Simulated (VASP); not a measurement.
# ZrIn (P4/mmm) in VASP: notebook

Runs on ZrIn. Level: PBEsol. Tasks: single point.

Program: VASP 6.6.1. These are calculated values, not measurements. Logs are shortened: lines on timing, memory, paths and dates and some standing lists are left out, and cuts for length are marked.

## (1) The cell of the first run

It takes space group P4/mmm (No. 123, tetragonal). Conventional cell: a = 3.141 Å, b = 3.141 Å, c = 4.276 Å, α = 90.00°, β = 90.00°, γ = 90.00°. Within 4.1 Å of Zr (site symmetry 4/mmm) lie 8 In at 3.08 Å and 4 Zr at 3.14 Å. Within 4.1 Å of In (site symmetry 4/mmm) lie 8 Zr at 3.08 Å and 4 In at 3.14 Å.

## (2) Single point, PBEsol (strain -0.0400 x Voigt [0, 0, 1, 0, 0, 0])

File INCAR:

```
ALGO = Fast
EDIFF = 1E-6
ENCUT = 520
GGA = PS
ISIF = 2
ISMEAR = 0
LASPH = True
LCHARG = False
LREAL = False
LWAVE = False
NBANDS = 20
NELM = 60
PREC = Accurate
SIGMA = 0.15
```

File KPOINTS:

```
k-points
0
Gamma
  16 16 12
```

File POSCAR:

```
ZrIn
1.0
    3.1406491600      0.0000000000      0.0000000000
    0.0000000000      3.1406491600      0.0000000000
    0.0000000000      0.0000000000      4.2759366912
Zr In
1 1
Direct
    0.0000000000      0.0000000000      0.0000000000
    0.5000000000      0.5000000000      0.5000000000
```

Potentials or basis: VASP PAW PBE potentials, release 64 (Zr_sv, In_d).

Run with:

```bash
> cat potpaw_PBE.64/Zr_sv/POTCAR potpaw_PBE.64/In_d/POTCAR > POTCAR
> mpirun -np 1 vasp_std > vasp.out
```

OUTCAR:

```text
EDIFF = 1E-6
   ENCUT = 520
   GGA = PS
   ISIF = 2
   ISMEAR = 0
   LASPH = True
   LREAL = False
   NELM = 60
   PREC = Accurate

 ion  position               nearest neighbor table
   1  0.000  0.000  0.000-   2 3.08   2 3.08   2 3.08   2 3.08   2 3.08   2 3.08   2 3.08   2 3.08

   2  0.500  0.500  0.500-   1 3.08   1 3.08   1 3.08   1 3.08   1 3.08   1 3.08   1 3.08   1 3.08

  LATTYP: Found a simple tetragonal cell.
 ALAT       =     3.1406491600
 C/A-ratio  =     1.3614818063

  Lattice vectors:

 A1 = (   3.1406491600,   0.0000000000,   0.0000000000)
 A2 = (   0.0000000000,   3.1406491600,   0.0000000000)
 A3 = (   0.0000000000,   0.0000000000,   4.2759366912)

Analysis of symmetry for initial positions (statically):
=====================================================================
 Subroutine PRICEL returns:
 Original cell was already a primitive cell.

 Routine SETGRP: Setting up the symmetry group for a
 simple tetragonal supercell.

 Subroutine GETGRP returns: Found 16 space group operations
 (whereof 16 operations were pure point group operations)
 out of a pool of 16 trial point group operations.

The static configuration has the point symmetry D_4h.

Analysis of symmetry for dynamics (positions and initial velocities):
=====================================================================
 Subroutine PRICEL returns:
 Original cell was already a primitive cell.

 Routine SETGRP: Setting up the symmetry group for a
 simple tetragonal supercell.

 Subroutine GETGRP returns: Found 16 space group operations
 (whereof 16 operations were pure point group operations)
 out of a pool of 16 trial point group operations.

The dynamic configuration has the point symmetry D_4h.

 Subroutine INISYM returns: Found 16 space group operations
 (whereof 16 operations are pure point group operations),
 and found     1 'primitive' translations

----------------------------------------------------------------------------------------

                                     Primitive cell

  volume of cell :      42.1765

  direct lattice vectors                    reciprocal lattice vectors
     3.140649160  0.000000000  0.000000000     0.318405511  0.000000000  0.000000000
     0.000000000  3.140649160  0.000000000     0.000000000  0.318405511  0.000000000
     0.000000000  0.000000000  4.275936691     0.000000000  0.000000000  0.233866886

  length of vectors
     3.140649160  3.140649160  4.275936691     0.318405511  0.318405511  0.233866886

  position of ions in fractional coordinates (direct lattice)
     0.000000000  0.000000000  0.000000000
     0.500000000  0.500000000  0.500000000

  ion indices of the primitive-cell ions
   primitive index   ion index
                 1           1
                 2           2

----------------------------------------------------------------------------------------

 KPOINTS: k-points

Automatic generation of k-mesh.
 Grid dimensions read from file:
 generate k-points for:   16   16   12

 Generating k-lattice:

  Cartesian coordinates                     Fractional coordinates (reciprocal lattice)
     0.019900344  0.000000000  0.000000000     0.062500000  0.000000000  0.000000000
     0.000000000  0.019900344  0.000000000     0.000000000  0.062500000  0.000000000
     0.000000000  0.000000000  0.019488907     0.000000000  0.000000000  0.083333333

  Length of vectors
     0.019900344  0.019900344  0.019488907

  Shift w.r.t. Gamma in fractional coordinates (k-lattice)
     0.000000000  0.000000000  0.000000000

 Subroutine IBZKPT returns following result:
 ===========================================

 Found    315 irreducible k-points:

 Following reciprocal coordinates:
            Coordinates               Weight
  0.000000  0.000000  0.000000      1.000000
  0.062500  0.000000  0.000000      4.000000
  0.125000  0.000000  0.000000      4.000000
  0.187500  0.000000  0.000000      4.000000
  0.250000  0.000000  0.000000      4.000000
  0.312500  0.000000  0.000000      4.000000
[... 16 lines left out ...]
  0.437500  0.125000  0.000000      8.000000
  0.500000  0.125000  0.000000      4.000000
 [... further k-points ...]
   k-points           NKPTS =    315   k-points in BZ     NKDIM =    315   number of bands    NBANDS=     20
   number of dos      NEDOS =    301   number of ions     NIONS =      2
   total plane-waves  NPLWV =  18432
   dimension x,y,z NGX =    24 NGY =   24 NGZ =   32
   dimension x,y,z NGXF=    48 NGYF=   48 NGZF=   64
   ions per type =               1   1
   NGX,Y,Z   is equivalent  to a cutoff of  12.70, 12.70, 12.44 a.u.
   NGXF,Y,Z  is equivalent  to a cutoff of  25.41, 25.41, 24.88 a.u.
 SYSTEM =  unknown system
   PREC   = accura    normal or accurate (medium, high low for compatibility)
   ISTART =      0    job   : 0-new  1-cont  2-samecut
   ICHARG =      2    charge: 1-file 2-atom 10-const
   ISPIN  =      1    spin polarized calculation?
   LNONCOLLINEAR =      F non collinear calculations
   LSORBIT =      F    spin-orbit coupling
   LASPH  =      T    aspherical Exc in radial PAW
   ENCUT  =  520.0 eV  38.22 Ry    6.18 a.u.   5.84  5.84  7.95*2*pi/ulx,y,z
   NELM   =     60;   NELMIN=  2; NELMDL= -5     # of ELM steps
   EDIFF  = 0.1E-05   stopping-criterion for ELM
   LREAL  =      F    real-space projection
   EDIFFG = 0.1E-04   stopping-criterion for IOM
   NSW    =      0    number of steps for IOM
   IBRION =     -1    ionic relax: 0-MD 1-quasi-New 2-CG
   NFREE  =      0    steps in history (QN), initial steepest desc. (CG)
   ISIF   =      2    stress and relaxation
   ISYM   =      2    0-nonsym 1-usesym 2-fastsym
   POTIM  = 0.5000    time-step for ionic-motion
   TEBEG  =    0.0;   TEEND  =   0.0 temperature during run
   PSTRESS=    0.0 pullay stress
   NELECT =      25.0000    total number of electrons
   NUPDOWN=      -1.0000    fix difference up-down
   EMIN   =  10.00;   EMAX   =-10.00  energy-range for DOS
   EFERMI =   0.00;   METHOD = LEGACY
   ISMEAR =     0;   SIGMA  =   0.15  broadening in eV -4-tet -1-fermi 0-gaus
   EFERMI_NEDOS =   21; number of points for ismear=-14 and -15
   IALGO  =     68    algorithm
   IMIX   =      4    mixing-type and parameters
     AMIX     =   0.40;   BMIX     =  1.00
     AMIX_MAG =   1.60;   BMIX_MAG =  1.00
  volume/ion in A,a.u.               =      21.09       142.31
  Fermi-wavevector in a.u.,A,eV,Ry     =   1.375197  2.598745 25.730872  1.891166
  Thomas-Fermi vector in A             =   2.500554
   LORBIT       =      0    0 simple, 1 ext, 2 COOP (PROOUT), +10 PAW based schemes
   GGA     = PS    functional components
   LHFCALC =     F    Hartree Fock is set to
   AEXX    =    0.0000 exact exchange contribution
   IVDW    =     0    specifies the selected vdW correction
   LEPSILON=     F    determine dielectric tensor
   LRPA    =     F    only Hartree local field effects (RPA)
 non-spin polarized calculation
 RMM-DIIS sequential band-by-band and
 Gauss-broadening in eV      SIGMA  =   0.15
  energy-cutoff  :      520.00
  volume of cell :       42.18
 maximum number of plane-waves:      1160
 NGX is ok and might be reduce to    24
   NGX = 11   NGY = 11   NGZ = 15

 number of electron      25.0000011 magnetization

 Free energy of the ion-electron system (eV)
  ---------------------------------------------------
  ext. energy  EPLUGINS =         0.00000000
  ---------------------------------------------------
  free energy    TOTEN  =       -12.84969346 eV

  energy without entropy =      -12.83621361  energy(sigma->0) =      -12.84295353

 E-fermi :   9.8884     XC(G=0): -11.5843

 val. band max:        9.8866983008   @ k =   0.5000   0.5000   0.3333
 cond. band min:       9.8884703799   @ k =   0.0625   0.0625   0.0833
 fundamental gap:      0.0017720791
 Fermi energy:         9.8883846698

 k-point     1 :       0.0000    0.0000    0.0000
  band No.  band energies     occupation
      1     -38.8183      2.00000
      2     -17.0517      2.00000
      3     -16.5237      2.00000
      4     -16.5237      2.00000
      5      -4.7499      2.00000
      6      -4.5004      2.00000
[... 12 lines left out ...]
     19      17.3531      0.00000
     20      21.3251      0.00000

 k-point     2 :       0.0625    0.0000    0.0000
  band No.  band energies     occupation
      1     -38.8159      2.00000
      2     -17.0490      2.00000
      3     -16.5495      2.00000
      4     -16.5215      2.00000
      5      -4.7369      2.00000
      6      -4.4921      2.00000
[... 12 lines left out ...]
     19      17.5907      0.00000
     20      21.4657      0.00000

 k-point     3 :       0.1250    0.0000    0.0000
  band No.  band energies     occupation
      1     -38.8094      2.00000
      2     -17.0415      2.00000
      3     -16.6223      2.00000
      4     -16.5154      2.00000
      5      -4.7030      2.00000
      6      -4.4654      2.00000
[... 12 lines left out ...]
     19      17.7732      0.00000
     20      21.7311      0.00000

 k-point     4 :       0.1875    0.0000    0.0000
  band No.  band energies     occupation
      1     -38.7995      2.00000
      2     -17.0301      2.00000
      3     -16.7296      2.00000
      4     -16.5063      2.00000
      5      -4.6612      2.00000
      6      -4.4166      2.00000
[... 12 lines left out ...]
     19      17.7682      0.00000
     20      21.1571      0.00000

 k-point     5 :       0.2500    0.0000    0.0000
  band No.  band energies     occupation
      1     -38.7878      2.00000
      2     -17.0166      2.00000
      3     -16.8539      2.00000
      4     -16.4955      2.00000
      5      -4.6243      2.00000
      6      -4.3548      2.00000
[... 12 lines left out ...]
     19      18.3220      0.00000
     20      20.5819      0.00000
[... 353 lines left out ...]
      6      -4.3932      2.00000
[... 12 lines left out ...]
     19      18.3723      0.00000
     20      21.1860      0.00000

 k-point    22 :       0.3750    0.1250    0.0000
  band No.  band energies     occupation
      1     -38.7576      2.00000
      2     -17.0638      2.00000
      3     -16.9801      2.00000
      4     -16.5683      2.00000
      5      -4.5032      2.00000
      6      -4.4223      2.00000
[... 12 lines left out ...]
     19      18.3180      0.00000
     20      20.1789      0.00000

 k-point    23 :       0.4375    0.1250    0.0000
  band No.  band energies     occupation
      1     -38.7509      2.00000
      2     -17.1301      2.00000
      3     -16.9723      2.00000
      4     -16.5614      2.00000
      5      -4.4931      2.00000
      6      -4.4417      2.00000
[... 12 lines left out ...]
     19      18.5989      0.00000
     20      19.2384      0.00000

 k-point    24 :       0.5000    0.1250    0.0000
  band No.  band energies     occupation
      1     -38.7486      2.00000
      2     -17.1532      2.00000
      3     -16.9695      2.00000
      4     -16.5590      2.00000
      5      -4.4898      2.00000
      6      -4.4484      2.00000
[... 12 lines left out ...]
     19      18.7569      0.00000
     20      19.2080      0.00000

 [... further k-points ...]

------------------------ aborting loop because EDIFF is reached ----------------------------------------

  FORCE on cell =-STRESS in cart. coord.  units (eV):
  Direction    XX          YY          ZZ          XY          YZ          ZX
  --------------------------------------------------------------------------------------
  -------------------------------------------------------------------------------------
  Total        0.0670118      0.0670118      0.5783851      0.0000000      0.0000000     -0.0000000
  in kB        2.5456075      2.5456075     21.9713909      0.0000000      0.0000000     -0.0000000
  external PRESSURE =       9.0208686 kB  Pullay stress =       0.0000000 kB

 VOLUME and BASIS-vectors are now :
 -----------------------------------------------------------------------------
  energy-cutoff  :      520.00
  volume of cell :       42.18
      direct lattice vectors                 reciprocal lattice vectors
     3.140649160  0.000000000  0.000000000     0.318405511  0.000000000  0.000000000
     0.000000000  3.140649160  0.000000000     0.000000000  0.318405511  0.000000000
     0.000000000  0.000000000  4.275936691     0.000000000  0.000000000  0.233866886

 POSITION                                       TOTAL-FORCE (eV/Angst)
 -----------------------------------------------------------------------------------
      0.00000      0.00000      0.00000         0.000000      0.000000      0.000000
      1.57032      1.57032      2.13797         0.000000      0.000000      0.000000
 -----------------------------------------------------------------------------------
    total drift:                                0.000000      0.000000     -0.000000

  FREE ENERGIE OF THE ION-ELECTRON SYSTEM (eV)
  ---------------------------------------------------
  free  energy   TOTEN  =       -12.8496934591 eV

  energy  without entropy=      -12.8362136095  energy(sigma->0) =      -12.84295353
```

Wall time 6.7 min (1 thread of Intel Xeon Platinum 8259CL at 2.50GHz (Skylake/Cascade Lake), shared host); peak memory 0.36 GiB.

Results:

```yaml
Free_energy: -12.8497 eV
Pressure: 0.9 GPa
Band_gap_on_the_k_mesh: zero (an odd number of electrons rules out a gap without spin polarisation)
```

Stress tensor (GPa, compression positive):
```
0.25 0.00 0.00
0.00 0.25 0.00
0.00 0.00 2.20
```

Levels at points of the mesh, in eV from the Fermi level:
| k point | band 10 | band 11 | band 12 | band 13 | band 14 | band 15 | band 16 | band 17 |
| --- | --- | --- | --- | --- | --- | --- | --- | --- |
| (0.00, 0.00, 0.00) | -9.11 | -1.65 | -1.11 | 0.12 | 2.89 | 2.89 | 4.34 | 6.28 |
| (0.50, 0.00, 0.00) | -5.09 | -4.61 | -2.04 | -0.66 | 1.64 | 3.08 | 5.66 | 5.94 |
| (0.50, 0.50, 0.00) | -4.11 | -0.85 | -0.85 | 0.20 | 0.37 | 0.37 | 3.83 | 4.64 |
| (0.00, 0.00, 0.50) | -7.51 | -5.02 | -1.13 | 0.88 | 1.62 | 1.62 | 4.30 | 9.16 |
| (0.50, 0.00, 0.50) | -5.79 | -2.67 | -1.09 | -0.95 | 2.14 | 2.21 | 2.94 | 4.62 |
| (0.50, 0.50, 0.50) | -3.12 | -2.91 | -2.91 | -0.86 | 2.59 | 4.20 | 5.20 | 5.20 |

Caveat: the cell differs from its parent crystal (strain -0.0400 x Voigt [0, 0, 1, 0, 0, 0]); the PAW data sets were made with another functional, which shifts forces and pressure a little; spin-orbit coupling is left out, which moves the levels of the heavy elements.

(Part 1 of 2 ends here.)
